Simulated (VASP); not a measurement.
**EuO: input slips in a relaxation and what they do**

Aim: see how common mistakes in a VASP relaxation show up, on EuO. The starting structure is a measured crystal structure from the Crystallography Open Database. The first relaxation on each setting starts from this cell expanded by 3 % in volume.

Program: VASP 6.6.1. Level of theory: Kohn-Sham DFT with plane waves and PAW; PBEsol. Results are calculated unless marked as measured.

### 1. The starting structure

Symmetry: Fm-3m, No. 225, cubic system. Conventional cell: a = 5.144 Å, b = 5.144 Å, c = 5.144 Å, α = 90.00°, β = 90.00°, γ = 90.00°. Nearest to Eu lie 6 O at 2.57 Å. O has 6 Eu at 2.57 Å nearest. Farther neighbours and most contacts between anions are not listed.

### 2. Reference relaxation

This run starts from the cell of an earlier relaxation, which isn't shown; the restart sets up the plane waves anew.

Contents of INCAR:

```
SYSTEM = EuO
PREC = Accurate
ENCUT = 520
EDIFF = 1E-06
NELM = 150
ISMEAR = 0
SIGMA = 0.05
LREAL = .FALSE.
ALGO = Normal
GGA = PS
NBANDS = 23
ISPIN = 2
MAGMOM = 7 0
LASPH = .TRUE.
LMAXMIX = 6
AMIX = 0.2
BMIX = 1E-04
AMIX_MAG = 0.8
BMIX_MAG = 1E-04
LORBIT = 11
LWAVE = .FALSE.
LCHARG = .FALSE.
KPAR = 4
IBRION = 2
NSW = 50
ISIF = 3
EDIFFG = -0.006
```

Contents of POSCAR:

```
EuO
1.0
    0.0000000000      2.4813202220      2.4813202220
    2.4813202220      0.0000000000      2.4813202220
    2.4813202220      2.4813202220      0.0000000000
Eu O
1 1
Direct
    0.0000000000      0.0000000000      0.0000000000
    0.5000000000      0.5000000000      0.5000000000
```

Contents of KPOINTS:

```
Automatic mesh
0
Gamma
12 12 12
0 0 0
```

Potentials, in the order of the species: Eu and O (PBE family, release 64).

On the command line:

```sh
mpirun -np 4 vasp_std
```

The log of the run:

```text
[banner, memory and clock lines left out]
running    4 mpi-ranks, on    1 nodes
 distrk:  each k-point on    1 cores,    4 groups
 distr:  one band on    1 cores,    1 groups

 POSCAR found type information on POSCAR EuO
 POSCAR found :  2 types and       2 ions
|                                                                             |
|               ----> ADVICE to this user running VASP <----                  |
|                                                                             |
|     You enforced a specific xc type in the INCAR file but a different       |
|     [... a line on the potential file left out ...]
|     I HOPE YOU KNOW WHAT YOU ARE DOING!                                     |
|                                                                             |

 LDA part: xc-table for (Slater+PW92), standard interpolation
 POSCAR, INCAR and KPOINTS ok, starting setup
 FFT: planning ... GRIDC
 FFT: planning ... GRID_SOFT
 FFT: planning ... GRID
 WAVECAR not read
 entering main loop
       N       E                     dE             d eps       ncg     rms          rms(c)
DAV:   1     0.137409686228E+03    0.13741E+03   -0.87941E+03  9400   0.477E+03
DAV:   2    -0.517411502161E+01   -0.14258E+03   -0.12386E+03  9265   0.411E+02
DAV:   3    -0.195161645560E+02   -0.14342E+02   -0.13982E+02  8894   0.103E+02
DAV:   4    -0.216586680058E+02   -0.21425E+01   -0.21101E+01 12688   0.230E+01
DAV:   5    -0.217055790180E+02   -0.46911E-01   -0.46885E-01  9628   0.529E+00    0.332E+01
DAV:   6    -0.229379982037E+02   -0.12324E+01   -0.53598E+00 10687   0.402E+01    0.263E+01
DAV:   7    -0.228491694483E+02    0.88829E-01   -0.99717E-01  9945   0.141E+01    0.199E+01
DAV:   8    -0.228119768848E+02    0.37193E-01   -0.21668E-01 10930   0.651E+00    0.146E+01
DAV:   9    -0.227976648706E+02    0.14312E-01   -0.10266E-01 11026   0.686E+00    0.494E+00
DAV:  10    -0.227881813290E+02    0.94835E-02   -0.59237E-02 10447   0.500E+00    0.598E-01
DAV:  11    -0.227887778652E+02   -0.59654E-03   -0.59403E-03 10252   0.740E-01    0.434E-01
DAV:  12    -0.227887187781E+02    0.59087E-04   -0.30188E-04 12331   0.129E-01    0.460E-01
DAV:  13    -0.227887114541E+02    0.73240E-05   -0.77770E-06 10540   0.229E-02    0.431E-01
DAV:  14    -0.227884596351E+02    0.25182E-03   -0.61868E-04  9522   0.362E-01    0.322E-01
DAV:  15    -0.227884572896E+02    0.23454E-05   -0.21763E-05 10907   0.742E-02    0.273E-01
DAV:  16    -0.227884581026E+02   -0.81297E-06   -0.42997E-06  9827   0.175E-02
   1 F= -.22788458E+02 E0= -.22787511E+02  d E =-.227885E+02  mag=     6.8857
[... from here on, the cycles between the ionic steps are left out ...]
   2 F= -.22788243E+02 E0= -.22787290E+02  d E =0.214827E-03  mag=     6.8856
   3 F= -.22788422E+02 E0= -.22787473E+02  d E =0.361618E-04  mag=     6.8854
   4 F= -.22788442E+02 E0= -.22787494E+02  d E =0.163839E-04  mag=     6.8854
   5 F= -.22788456E+02 E0= -.22787508E+02  d E =0.252629E-05  mag=     6.8854
   6 F= -.22788457E+02 E0= -.22787510E+02  d E =0.150243E-05  mag=     6.8854
   7 F= -.22788457E+02 E0= -.22787510E+02  d E =0.101374E-05  mag=     6.8854
   8 F= -.22788457E+02 E0= -.22787510E+02  d E =0.900015E-06  mag=     6.8854
   9 F= -.22788457E+02 E0= -.22787511E+02  d E =0.653125E-06  mag=     6.8854
  10 F= -.22788458E+02 E0= -.22787511E+02  d E =0.486516E-06  mag=     6.8854
  11 F= -.22788458E+02 E0= -.22787511E+02  d E =0.365408E-06  mag=     6.8854
  12 F= -.22788458E+02 E0= -.22787511E+02  d E =0.277920E-06  mag=     6.8854
 curvature:  -0.00 expect dE=-0.129E-07 dE for cont linesearch -0.129E-07
 ZBRENT: bisectioning
 opt :   0.0002  next Energy=   -22.788458 (dE= 0.271E-06)
 bond charge predicted
       N       E                     dE             d eps       ncg     rms          rms(c)
DAV:   1    -0.227884578538E+02   -0.67231E-07   -0.19657E-07  3452   0.635E-03    0.404E-03
DAV:   2    -0.227884578890E+02   -0.35226E-07   -0.17951E-07  3480   0.615E-03
  13 F= -.22788458E+02 E0= -.22787511E+02  d E =0.213626E-06  mag=     6.8854
 curvature:  -0.00 expect dE=-0.624E-08 dE for cont linesearch -0.624E-08
 trial: gam= 0.00000 g(F)=  0.938E-63 g(S)=  0.996E-05 ort =-0.438E-04 (trialstep = 0.800E+00)
 search vector abs. value=  0.996E-05
 reached required accuracy - stopping structural energy minimisation
```

It took 3.3 min on 4 MPI ranks of Intel Xeon Platinum 8259CL at 2.50GHz (Skylake/Cascade Lake), shared host; peak memory 0.97 GiB.

Lines that name or quote the potential files are left out of all logs, and their timing lines are given in words.

From OUTCAR (step 2):

```text
ion  position               nearest neighbor table
   1  0.000  0.000  0.000-   2 2.48   2 2.48   2 2.48   2 2.48   2 2.48   2 2.48
   2  0.500  0.500  0.500-   1 2.48   1 2.48   1 2.48   1 2.48   1 2.48   1 2.48

  LATTYP: Found a face centered cubic cell.
 ALAT       =     4.9626404440

 Subroutine GETGRP returns: Found 48 space group operations
 (whereof 48 operations were pure point group operations)

The static configuration has the point symmetry O_h .

 Found     72 irreducible k-points:

   k-points           NKPTS =     72   k-points in BZ     NKDIM =     72   number of bands    NBANDS=     23

   dimension x,y,z NGX =    28 NGY =   28 NGZ =   28
   dimension x,y,z NGXF=    56 NGYF=   56 NGZF=   56

   ENCUT  =  520.0 eV  38.22 Ry    6.18 a.u.   6.52  6.52  6.52*2*pi/ulx,y,z

   NELECT =      23.0000    total number of electrons

 k-points in reciprocal lattice and weights: Automatic mesh
   0.00000000  0.00000000  0.00000000       0.001
   0.08333333  0.00000000  0.00000000       0.005
   0.16666667  0.00000000  0.00000000       0.005
   0.25000000  0.00000000  0.00000000       0.005
   0.33333333  0.00000000  0.00000000       0.005
   0.41666667  0.00000000  0.00000000       0.005
   0.50000000  0.00000000  0.00000000       0.002
   0.08333333  0.08333333  0.00000000       0.003
   0.16666667  0.08333333  0.00000000       0.014
[...]
-0.33333333  0.50000000  0.16666667       0.007
  -0.25000000  0.50000000  0.25000000       0.003

 average (electrostatic) potential at core
       1 -37.5539       2 -71.0275

 E-fermi :   5.1874

 spin component 1
 k-point     1 :       0.0000    0.0000    0.0000
  band No.  band energies     occupation
    ...
      8       1.0258      1.00000
      9       4.4329      1.00000
     10       4.9412      1.00000
     11       4.9412      1.00000
     12       4.9412      1.00000
     13       5.2763      0.00599
     14       5.3173      0.00012
     15       5.3173      0.00012
     16       5.3173      0.00012
     17       6.7521      0.00000
    ...

 k-point     2 :       0.0833    0.0000    0.0000
  band No.  band energies     occupation
    ...
      9       4.4178      1.00000
     10       4.9031      1.00000
     11       4.9031      1.00000
     12       4.9419      1.00000
     13       5.1841      0.53713
     14       5.2520      0.03389
     15       5.2520      0.03389
     16       5.7130      0.00000
     17       6.8052      0.00000
     18       6.9502      0.00000
    ...

 k-point     3 :       0.1667    0.0000    0.0000
  band No.  band energies     occupation
    ...
     11       4.8219      1.00000
     12       4.9438      1.00000
     13       5.0553      0.99991
     14       5.1230      0.96575
     15       5.1230      0.96575
     16       6.6521      0.00000
     17       6.9369      0.00000
     18       7.4758      0.00000
     19       7.4758      0.00000
     20      10.2059      0.00000
    ...

 k-point     4 :       0.2500    0.0000    0.0000
  band No.  band energies     occupation
    ...
     11       4.7428      1.00000
     12       4.9464      1.00000
     13       4.9635      1.00000
     14       5.0106      1.00000
     15       5.0106      1.00000
     16       7.1221      0.00000
     17       7.8727      0.00000
     18       8.2106      0.00000
     19       8.2106      0.00000
     20      11.1608      0.00000
    ...

 k-point     5 :       0.3333    0.0000    0.0000
  band No.  band energies     occupation
    ...
     11       4.6843      1.00000
     12       4.9184      1.00000
     13       4.9367      1.00000
     14       4.9367      1.00000
     15       4.9490      1.00000
     16       7.3499      0.00000
     17       9.0129      0.00000
     18       9.0129      0.00000
     19       9.1399      0.00000
     20      12.2090      0.00000
    ...

 k-point     6 :       0.4167    0.0000    0.0000
  band No.  band energies     occupation
    ...
     11       4.6499      1.00000
     12       4.8971      1.00000
     13       4.8971      1.00000
     14       4.9050      1.00000
     15       4.9509      1.00000
     16       7.5669      0.00000
     17       9.6688      0.00000
     18       9.6688      0.00000
     19      10.1710      0.00000
     20      13.1935      0.00000
    ...

  Total       -0.0117300     -0.0117300     -0.0117300      0.0000000      0.0000000      0.0000000
  in kB       -0.6150782     -0.6150782     -0.6150782      0.0000000      0.0000000      0.0000000
  external PRESSURE =      -0.6150782 kB  Pullay stress =       0.0000000 kB

  energy-cutoff  :      520.00
  volume of cell :       30.55
      direct lattice vectors                 reciprocal lattice vectors
     0.000000000  2.481320717  2.481320717    -0.201505592  0.201505592  0.201505592
     2.481320717 -0.000000000  2.481320717     0.201505592 -0.201505592  0.201505592
     2.481320717  2.481320717 -0.000000000     0.201505592  0.201505592 -0.201505592

 POSITION                                       TOTAL-FORCE (eV/Angst)
 -----------------------------------------------------------------------------------
      0.00000      0.00000      0.00000         0.000000      0.000000      0.000000
      2.48132      2.48132      2.48132         0.000000      0.000000     -0.000000
 -----------------------------------------------------------------------------------
    total drift:                                0.000000      0.000000      0.000000

  FREE ENERGIE OF THE ION-ELECTRON SYSTEM (eV)
  ---------------------------------------------------
  free  energy   TOTEN  =       -22.7884578890 eV

  energy  without entropy=      -22.7865640320  energy(sigma->0) =      -22.78751096

 reached required accuracy - stopping structural energy minimisation

 total charge
# of ion       s       p       d       f       tot
--------------------------------------------------
    1        2.031   5.742   0.489   6.561  14.824
    2        1.553   3.409   0.000   0.000   4.961
--------------------------------------------------
tot          3.584   9.151   0.489   6.561  19.785

 magnetization (x)
# of ion       s       p       d       f       tot
--------------------------------------------------
    1       -0.009  -0.090   0.153   6.490   6.543
    2       -0.005  -0.094   0.000   0.000  -0.099
--------------------------------------------------
tot         -0.015  -0.184   0.153   6.490   6.444

[... 6 further parts left out ...]
```

Logs of long relaxations may skip ionic steps without a mark.

The cell holds one magnetic atom, so no antiferromagnetic order fits into it. The PAW data sets were made with PBE, which is usual practice but a small mismatch for other functionals. Oxides and halides of Eu are often magnetic insulators, and a metal at this level, without U or exact exchange, may be an artefact. The run keeps the 48 symmetry operations of its start, so it cannot find a distortion of lower symmetry.

The reference relaxation ends at 15.277 Å³ an atom.

### 3. Relaxation with too few ionic steps

A slip made on purpose: too few ionic steps. Against step 2 the input has NSW = 2 (also changed: NELM).

Changes to INCAR since step 2:

```diff
@@ -4,3 +4,3 @@
 EDIFF = 1E-06
-NELM = 150
+NELM = 60
 ISMEAR = 0
@@ -24,3 +24,3 @@
 IBRION = 2
-NSW = 50
+NSW = 2
 ISIF = 3
```

Contents of POSCAR:

```
EuO
1.0
    0.0000000000      2.5974165077      2.5974165077
    2.5974165077      0.0000000000      2.5974165077
    2.5974165077      2.5974165077      0.0000000000
Eu O
1 1
Direct
    0.0000000000      0.0000000000      0.0000000000
    0.5000000000      0.5000000000      0.5000000000
```

KPOINTS is that of step 2.

On the command line:

```sh
mpirun -np 4 vasp_std
```

The log of the run:

```text
[banner, memory and clock lines left out]
running    4 mpi-ranks, on    1 nodes
[...]
[... a notice as in an earlier step ...]

 LDA part: xc-table for (Slater+PW92), standard interpolation
 POSCAR, INCAR and KPOINTS ok, starting setup
[...]
entering main loop
       N       E                     dE             d eps       ncg     rms          rms(c)
DAV:   1     0.139519235474E+03    0.13952E+03   -0.88170E+03  9425   0.467E+03
DAV:   2    -0.401922747554E+01   -0.14354E+03   -0.12506E+03  9366   0.399E+02
DAV:   3    -0.193251601588E+02   -0.15306E+02   -0.14948E+02  9098   0.103E+02
DAV:   4    -0.214079253398E+02   -0.20828E+01   -0.20483E+01 12683   0.224E+01
[...]
DAV:  16    -0.226125086722E+02    0.11016E-04   -0.68741E-05  9438   0.133E-01    0.765E-02
DAV:  17    -0.226125097193E+02   -0.10471E-05   -0.47556E-06  9524   0.182E-02    0.473E-02
DAV:  18    -0.226125095927E+02    0.12662E-06   -0.35684E-07  6053   0.713E-03
   1 F= -.22612510E+02 E0= -.22611700E+02  d E =-.226125E+02  mag=     6.9751
[...]
N       E                     dE             d eps       ncg     rms          rms(c)
DAV:   1    -0.658050666725E+02   -0.43193E+02   -0.18331E+02 10919   0.168E+02    0.248E+02
DAV:   2    -0.641587737863E+02    0.16463E+01   -0.52686E+02  7344   0.326E+02    0.591E+02
DAV:   3    -0.589658219878E+02    0.51930E+01   -0.12319E+01  8250   0.334E+01    0.553E+02
DAV:   4    -0.206951045345E+02    0.38271E+02   -0.13982E+02 10859   0.654E+01    0.172E+02
[...]
DAV:  26    -0.227682517708E+02    0.41003E-05   -0.14277E-05 10605   0.701E-02    0.146E-01
DAV:  27    -0.227682534146E+02   -0.16438E-05   -0.22315E-06  6932   0.259E-02    0.480E-02
DAV:  28    -0.227682537908E+02   -0.37615E-06   -0.28848E-06  4455   0.319E-02
   2 F= -.22768254E+02 E0= -.22767299E+02  d E =-.155744E+00  mag=     6.8777
 trial-energy change:   -0.155744  1 .order   -0.123413   -0.436479    0.189653
 step:   0.7545(harm=  0.6971)  dis= 0.00000  next Energy=   -22.791056 (dE=-0.179E+00)
```

Run time: 2 min. Hardware: 4 MPI ranks; peak memory 1 GiB.

OUTCAR, selected parts (step 3):

```text
  Total        1.0671267      1.0671267      1.0671267      0.0000000     -0.0000000      0.0000000
  in kB       58.5917586     58.5917586     58.5917586      0.0000000     -0.0000000      0.0000000
  external PRESSURE =      58.5917586 kB  Pullay stress =       0.0000000 kB

 POSITION                                       TOTAL-FORCE (eV/Angst)
 -----------------------------------------------------------------------------------
      2.44354      2.44354      0.00000        -0.000000      0.000000      0.000000
      2.44354      2.44354      2.44354         0.000000     -0.000000     -0.000000
 -----------------------------------------------------------------------------------
    total drift:                                0.000000      0.000000      0.000000

  FREE ENERGIE OF THE ION-ELECTRON SYSTEM (eV)
  ---------------------------------------------------
  free  energy   TOTEN  =       -22.7682537908 eV

  energy  without entropy=      -22.7663443596  energy(sigma->0) =      -22.76729908

 magnetization (x)
# of ion       s       p       d       f       tot
--------------------------------------------------
    1       -0.009  -0.088   0.165   6.468   6.536
    2       -0.006  -0.094   0.000   0.000  -0.100
--------------------------------------------------
tot         -0.015  -0.182   0.165   6.468   6.436

[... 1 part as in an earlier step ...]

[... 2 further parts left out ...]
[key lines of the parts left out:]
E-fermi :   5.5317
```

The relaxation used up its 2 ionic steps (NSW) before forces and stress met EDIFFG.

### 4. Relaxation with an ionic step far too long

A slip made on purpose: an ionic step far too long. Against step 2 the input has IBRION = 1 and POTIM = 2 (also changed: NELM and NSW).

Changes to INCAR since step 3:

```diff
@@ -23,5 +23,6 @@
 KPAR = 4
-IBRION = 2
-NSW = 2
+IBRION = 1
+NSW = 30
 ISIF = 3
 EDIFFG = -0.006
+POTIM = 2
```

POSCAR is that of step 3.

KPOINTS is that of step 3.

On the command line:

```sh
mpirun -np 4 vasp_std
```

The log of the run:

```text
[... set-up lines as in an earlier step ...]
 entering main loop
       N       E                     dE             d eps       ncg     rms          rms(c)
[... 18 cycles as in an earlier step ...]
   1 F= -.22612510E+02 E0= -.22611700E+02  d E =-.226125E+02  mag=     6.9751
 BRION: g(F)=  0.110E-58 g(S)=  0.175E+01
[...]
N       E                     dE             d eps       ncg     rms          rms(c)
DAV:   1    -0.219526084849E+04   -0.21726E+04   -0.21883E+04 11766   0.104E+03    0.374E+05
DAV:   2    -0.804171878696E+03    0.13911E+04   -0.41048E+03 11273   0.114E+03BRMIX: very serious problems
 the old and the new charge density differ
 old charge density:    23.00004 new   22.99979
BRMIX: very serious problems
 the old and the new charge density differ
 old charge density:    23.00004 new   22.99979
BRMIX: very serious problems
 the old and the new charge density differ
 old charge density:    23.00004 new   22.99979
BRMIX: very serious problems
 the old and the new charge density differ
 old charge density:    23.00004 new   22.99979
    0.356E+05
[...]
|                    | |   |  _ \  | |  | |  / ____|   | |                    |
|                    | |   | |_) | | |  | | | |  __    | |                    |
|                    |_|   |  _ <  | |  | | | | |_ |   |_|                    |
|                     _    | |_) | | |__| | | |__| |    _                     |
|                    (_)   |____/   \____/   \_____|   (_)                    |
|                                                                             |
|                                                                             |
|     0 1.95e4                                                                |
|      0 1.95e4                                                               |
|      internal error in RAD_INT: RHOPS /= RHOAE                              |
|                                                                             |
|     If you are not a developer, you should not encounter this problem.      |
|     Please submit a bug report.                                             |
|                                                                             |
 -----------------------------------------------------------------------------

Abort(1) on node <host> (rank 1 in comm 0): application called MPI_Abort(MPI_COMM_WORLD, 1) - process 1
```

Run time: 82 s. Hardware: 4 MPI ranks.

VASP stopped with this message: “internal error in RAD_INT: RHOPS /= RHOAE”.

[end of part 1 of 2]

[Lines on the potential files, build, host, timing and source positions are cut from VASP's logs without a mark.]

[Logs are printed without paths, hosts, clocks, repeated set-up lines and the standing remarks that a program may print on its own settings, such as how far it seeks lower states.]

[Hosts, paths, dates, database ids (printed as entryN), source tags and the programs' standing remarks are cut or masked in the printed files.]
